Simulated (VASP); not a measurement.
# CSO (P1) in VASP: single point with PBEsol

Aim: the single point of CSO with PBEsol.

Program: VASP 6.6.1. These are calculated values, not measurements. Logs are shortened: lines on timing, memory, paths and dates and some standing lists are left out, and cuts for length are marked.

**1. The cell of the first run**

The typed cell holds 18 atoms: a = 8.126 Å, b = 8.126 Å, c = 9.232 Å, α = 79.73°, β = 64.01°, γ = 66.37°.

**2. Single point, PBEsol**

File INCAR:

```
PREC = Accurate
ENCUT = 1000
EDIFF = 1E-6
ISMEAR = -1
SIGMA = 0.2241
LREAL = Auto
LASPH = T
NELM = 120
ALGO = Normal
ISIF = 2
LWAVE = F
LCHARG = F
GGA = PS
NBANDS = 63
GGA_COMPAT = F
```

File KPOINTS:

```
Automatic mesh
0
Gamma
  2 2 1
  0.5 0.5 0
```

File POSCAR:

```
CSO
1.0
    0.0000000000      7.8527012183      2.0888390237
   -6.8006387434      3.9263506091     -2.0888390238
   -3.4003193717      1.9631753046      8.3553560952
C S O
6 6 6
Direct
    0.0053103227      0.7519297534      0.5467264053
    0.4559153986      0.2554879080      0.5426710944
   -0.0054193250      0.0977695424      0.8614013396
    0.4900346431      0.5481059469      0.8597740807
   -0.0193927118      0.3875092177      0.2081709755
    0.5476606079      0.8688183476      0.1750686389
    0.0222540949      0.8024809604      0.3663781997
    0.5316307121      0.3036706201      0.3608060542
    0.0118865622      0.1658945363      0.6867849558
    0.4406889690      0.6542460404      0.7191353996
   -0.0051724200      0.4711767310      0.0396375321
    0.5398385968      0.9543303796      0.0183647004
   -0.0425752769      0.7115196882      0.6773242129
    0.4876048744      0.1933482720      0.6534569280
    0.0183338843      0.0065118565      0.9625969971
    0.5364982372      0.4972306815      0.9646813739
   -0.0451876981      0.3342792845      0.3305531697
    0.4823509549      0.9029929356      0.3208196460
```

Potentials or basis: VASP PAW PBE potentials, release 64 (C_h, S, O_h).

The run is started by

```
> cat potpaw_PBE.64/C_h/POTCAR potpaw_PBE.64/S/POTCAR potpaw_PBE.64/O_h/POTCAR > POTCAR
> mpirun -np 1 vasp_std > vasp.out
```

OUTCAR:

```text
PREC = Accurate
   ENCUT = 1000
   EDIFF = 1E-6
   ISMEAR = -1
   LREAL = Auto
   LASPH = T
   NELM = 120
   ISIF = 2
   GGA = PS

 ion  position               nearest neighbor table
   1  0.005  0.752  0.547-  13 1.12   7 1.60
   2  0.456  0.255  0.543-  14 1.14   8 1.55
   3  0.995  0.098  0.861-  15 1.12   9 1.57
   4  0.490  0.548  0.860-  16 1.14  10 1.54
   5  0.981  0.388  0.208-  17 1.09  11 1.56
   6  0.548  0.869  0.175-  18 1.25  12 1.51
   7  0.022  0.802  0.366-   1 1.60
   8  0.532  0.304  0.361-   2 1.55
   9  0.012  0.166  0.687-   3 1.57
  10  0.441  0.654  0.719-   4 1.54
  11  0.995  0.471  0.040-   5 1.56
  12  0.540  0.954  0.018-   6 1.51
  13  0.957  0.712  0.677-   1 1.12
  14  0.488  0.193  0.653-   2 1.14
  15  0.018  0.007  0.963-   3 1.12
  16  0.536  0.497  0.965-   4 1.14
  17  0.955  0.334  0.331-   5 1.09
  18  0.482  0.903  0.321-   6 1.25

  LATTYP: Found a triclinic cell.
 ALAT       =     8.1257716489
 B/A-ratio  =     2.5046425630
 C/A-ratio  =     1.0000000000
 COS(alpha) =     0.0017518701
 COS(beta)  =     0.4008775617
 COS(gamma) =     0.8372166812

  Lattice vectors:

 A1 = (   0.0000000000,  -7.8527012183,  -2.0888390237)
 A2 = (  -3.4003193717, -13.7422271321, -14.6218731664)
 A3 = (   6.8006387434,  -3.9263506091,   2.0888390238)

Analysis of symmetry for initial positions (statically):
=====================================================================
 Subroutine PRICEL returns:
 Original cell was already a primitive cell.

 Routine SETGRP: Setting up the symmetry group for a
 triclinic supercell.

 Subroutine GETGRP returns: Found  1 space group operations
 (whereof  1 operations were pure point group operations)
 out of a pool of  2 trial point group operations.

The static configuration has the point symmetry C_1 .

Analysis of symmetry for dynamics (positions and initial velocities):
=====================================================================
 Subroutine PRICEL returns:
 Original cell was already a primitive cell.

 Routine SETGRP: Setting up the symmetry group for a
 triclinic supercell.

 Subroutine GETGRP returns: Found  1 space group operations
 (whereof  1 operations were pure point group operations)
 out of a pool of  2 trial point group operations.

The dynamic configuration has the point symmetry C_1 .

 Subroutine INISYM returns: Found  1 space group operations
 (whereof  1 operations are pure point group operations),
 and found     1 'primitive' translations

----------------------------------------------------------------------------------------

                                     Primitive cell

  volume of cell :     501.9798

  direct lattice vectors                    reciprocal lattice vectors
     0.000000000  7.852701218  2.088839024     0.073522506  0.127344715 -0.000000000
    -6.800638743  3.926350609 -2.088839024    -0.122537509  0.014149413 -0.053192759
    -3.400319372  1.963175305  8.355356095    -0.049015004 -0.028298826  0.106385518

  length of vectors
     8.125771649  8.125771649  9.231912293     0.147045011  0.134332113  0.120503828

  position of ions in fractional coordinates (direct lattice)
     0.005310323  0.751929753  0.546726405
     0.455915399  0.255487908  0.542671094
     0.994580675  0.097769542  0.861401340
     0.490034643  0.548105947  0.859774081
     0.980607288  0.387509218  0.208170976
     0.547660608  0.868818348  0.175068639
[... 10 lines left out ...]
     0.954812302  0.334279284  0.330553170
     0.482350955  0.902992936  0.320819646

  ion indices of the primitive-cell ions
   primitive index   ion index
                 1           1
                 2           2
                 3           3
                 4           4
                 5           5
                 6           6
[... 10 lines left out ...]
                17          17
                18          18

----------------------------------------------------------------------------------------

 KPOINTS: Automatic mesh

Automatic generation of k-mesh.
 Grid dimensions read from file:
 generate k-points for:    2    2    1

 Generating k-lattice:

  Cartesian coordinates                     Fractional coordinates (reciprocal lattice)
     0.036761253  0.063672358 -0.000000000     0.500000000 -0.000000000 -0.000000000
    -0.061268755  0.007074706 -0.026596380     0.000000000  0.500000000  0.000000000
    -0.049015004 -0.028298826  0.106385518     0.000000000  0.000000000  1.000000000

  Length of vectors
     0.073522506  0.067166057  0.120503828

  Shift w.r.t. Gamma in fractional coordinates (k-lattice)
     0.500000000  0.500000000  0.000000000

 Subroutine IBZKPT returns following result:
 ===========================================

 Found      2 irreducible k-points:

 Following reciprocal coordinates:
            Coordinates               Weight
  0.250000  0.250000  0.000000      2.000000
 -0.250000  0.250000  0.000000      2.000000
   k-points           NKPTS =      2   k-points in BZ     NKDIM =      2   number of bands    NBANDS=     63
   number of dos      NEDOS =    301   number of ions     NIONS =     18
   total plane-waves  NPLWV = 677376
   dimension x,y,z NGX =    84 NGY =   84 NGZ =   96
   dimension x,y,z NGXF=   168 NGYF=  168 NGZF=  192
   ions per type =               6   6   6
   NGX,Y,Z   is equivalent  to a cutoff of  17.19, 17.19, 17.29 a.u.
   NGXF,Y,Z  is equivalent  to a cutoff of  34.37, 34.37, 34.57 a.u.
 SYSTEM =  unknown system
   PREC   = accura    normal or accurate (medium, high low for compatibility)
   ISTART =      0    job   : 0-new  1-cont  2-samecut
   ICHARG =      2    charge: 1-file 2-atom 10-const
   ISPIN  =      1    spin polarized calculation?
   LNONCOLLINEAR =      F non collinear calculations
   LSORBIT =      F    spin-orbit coupling
   LASPH  =      T    aspherical Exc in radial PAW
   ENCUT  = 1000.0 eV  73.50 Ry    8.57 a.u.  20.95 20.95 23.80*2*pi/ulx,y,z
   NELM   =    120;   NELMIN=  2; NELMDL= -5     # of ELM steps
   EDIFF  = 0.1E-05   stopping-criterion for ELM
   LREAL  =      T    real-space projection
   EDIFFG = 0.1E-04   stopping-criterion for IOM
   NSW    =      0    number of steps for IOM
   IBRION =     -1    ionic relax: 0-MD 1-quasi-New 2-CG
   NFREE  =      0    steps in history (QN), initial steepest desc. (CG)
   ISIF   =      2    stress and relaxation
   ISYM   =      2    0-nonsym 1-usesym 2-fastsym
   POTIM  = 0.5000    time-step for ionic-motion
   TEBEG  =    0.0;   TEEND  =   0.0 temperature during run
   PSTRESS=    0.0 pullay stress
   NELECT =      96.0000    total number of electrons
   NUPDOWN=      -1.0000    fix difference up-down
   EMIN   =  10.00;   EMAX   =-10.00  energy-range for DOS
   EFERMI =   0.00;   METHOD = LEGACY
   ISMEAR =    -1;   SIGMA  =   0.22  broadening in eV -4-tet -1-fermi 0-gaus
   EFERMI_NEDOS =   21; number of points for ismear=-14 and -15
   IALGO  =     38    algorithm
   IMIX   =      4    mixing-type and parameters
     AMIX     =   0.40;   BMIX     =  1.00
     AMIX_MAG =   1.60;   BMIX_MAG =  1.00
  volume/ion in A,a.u.               =      27.89       188.20
  Fermi-wavevector in a.u.,A,eV,Ry     =   0.943199  1.782387 12.104064  0.889624
  Thomas-Fermi vector in A             =   2.070883
   LORBIT       =      0    0 simple, 1 ext, 2 COOP (PROOUT), +10 PAW based schemes
   GGA     = PS    functional components
   LHFCALC =     F    Hartree Fock is set to
   AEXX    =    0.0000 exact exchange contribution
   IVDW    =     0    specifies the selected vdW correction
   LEPSILON=     F    determine dielectric tensor
   LRPA    =     F    only Hartree local field effects (RPA)
 non-spin polarized calculation
  energy-cutoff  :     1000.00
  volume of cell :      501.98
 maximum number of plane-waves:     36046
   NGX = 41   NGY = 41   NGZ = 47

 number of electron      96.0000000 magnetization

 Free energy of the ion-electron system (eV)
  ---------------------------------------------------
  ext. energy  EPLUGINS =         0.00000000
  ---------------------------------------------------
  free energy    TOTEN  =      -121.36008587 eV

  energy without entropy =     -121.34955282  energy(sigma->0) =     -121.35481934

 E-fermi :  -0.8906     XC(G=0):  -6.3592

 val. band max:       -2.6700576290   @ k =   0.2500   0.2500   0.0000
 cond. band min:       0.5774732870   @ k =   0.2500   0.2500   0.0000
 fundamental gap:      3.2475309160
 Fermi energy:        -0.8906498697

 k-point     1 :       0.2500    0.2500    0.0000
  band No.  band energies     occupation
      1     -25.4131      2.00000
      2     -24.9653      2.00000
      3     -24.9111      2.00000
      4     -24.4133      2.00000
      5     -24.3961      2.00000
      6     -22.6155      2.00000
[... 52 lines left out ...]
     59       2.7525      0.00000
     60       2.9057      0.00000

 k-point     2 :      -0.2500    0.2500    0.0000
  band No.  band energies     occupation
      1     -25.4131      2.00000
      2     -24.9653      2.00000
      3     -24.9111      2.00000
      4     -24.4134      2.00000
      5     -24.3961      2.00000
      6     -22.6155      2.00000
[... 52 lines left out ...]
     59       2.7671      0.00000
     60       2.9194      0.00000
 [bands above 60 left out]

------------------------ aborting loop because EDIFF is reached ----------------------------------------

  FORCE on cell =-STRESS in cart. coord.  units (eV):
  Direction    XX          YY          ZZ          XY          YZ          ZX
  --------------------------------------------------------------------------------------
  -------------------------------------------------------------------------------------
  Total       -3.7912955     -0.3639126     33.9154491     -0.4381998     -0.9770732      2.3385949
  in kB      -12.1007407     -1.1615059    108.2485007     -1.3986094     -3.1185406      7.4641319
  external PRESSURE =      31.6620847 kB  Pullay stress =       0.0000000 kB

 VOLUME and BASIS-vectors are now :
 -----------------------------------------------------------------------------
  energy-cutoff  :     1000.00
  volume of cell :      501.98
      direct lattice vectors                 reciprocal lattice vectors
     0.000000000  7.852701218  2.088839024     0.073522506  0.127344715 -0.000000000
    -6.800638743  3.926350609 -2.088839024    -0.122537509  0.014149413 -0.053192759
    -3.400319372  1.963175305  8.355356095    -0.049015004 -0.028298826  0.106385518

 POSITION                                       TOTAL-FORCE (eV/Angst)
 -----------------------------------------------------------------------------------
     -6.97265      4.06736      3.00853         1.060568     -0.356144     -6.149777
     -3.58274      5.64866      4.95287         1.159019      2.071599     -1.723963
     -3.59393      9.88510      9.07061         0.684914      0.290678     -5.411343
     -6.65098      7.68804      7.06242        -0.844676      0.246700     -1.791078
     -3.34316      9.63059      2.97823         0.123628      0.823319     -8.216734
     -6.50381      8.05559      0.79191        -6.178786     -0.833343      5.977812
[... 10 lines left out ...]
     -3.39730      9.45929      4.05808        -0.255167     -1.028770      8.839876
     -7.23182      7.96305      1.80191         4.461346      0.629966     -2.241119
 -----------------------------------------------------------------------------------
    total drift:                               -0.016992     -0.004604     -0.000370

  FREE ENERGIE OF THE ION-ELECTRON SYSTEM (eV)
  ---------------------------------------------------
  free  energy   TOTEN  =      -121.3600858652 eV

  energy  without entropy=     -121.3495528167  energy(sigma->0) =     -121.35481934
```

Wall time 13 min (1 thread of AMD EPYC 7R43 (Zen 3), shared host); peak memory 1.2 GiB.

What came out:

| Quantity | Value |
| --- | --- |
| Free energy | -121.3601 eV |
| Pressure | 3.2 GPa |
| Largest force | 8.903 eV/Å |
| Band gap on the k mesh | 3.25 eV |

Forces in eV/Å, atoms in the order of the input:
```
C    1.061 -0.356 -6.150
C    1.159  2.072 -1.724
C    0.685  0.291 -5.411
C   -0.845  0.247 -1.791
C    0.124  0.823 -8.217
C   -6.179 -0.833  5.978
S   -0.284  0.652  1.309
S   -0.396 -0.987 -1.730
S   -0.831 -0.158 -0.121
S    0.261 -0.598 -1.203
S    0.092  0.239 -0.589
S    1.727  0.184 -3.721
O   -0.765 -0.288  4.804
O   -0.749 -1.142  3.468
O    0.143 -0.115  5.532
O    0.592  0.370  2.968
O   -0.255 -1.029  8.840
O    4.461  0.630 -2.241
```

Stress tensor (GPa, compression positive):
```
-1.21 -0.14  0.75
-0.14 -0.12 -0.31
 0.75 -0.31 10.82
```

Caveat: the k points lie up to 0.71 Å⁻¹ apart; the atoms stand as in a frame of molecular dynamics; this functional lacks dispersion, which holds the molecules together, so the pressure and a relaxed volume are unreliable; the PAW data sets were made with another functional, which shifts forces and pressure a little; a shifted mesh leaves out Γ, where band edges can lie. A k mesh can miss the band edges.
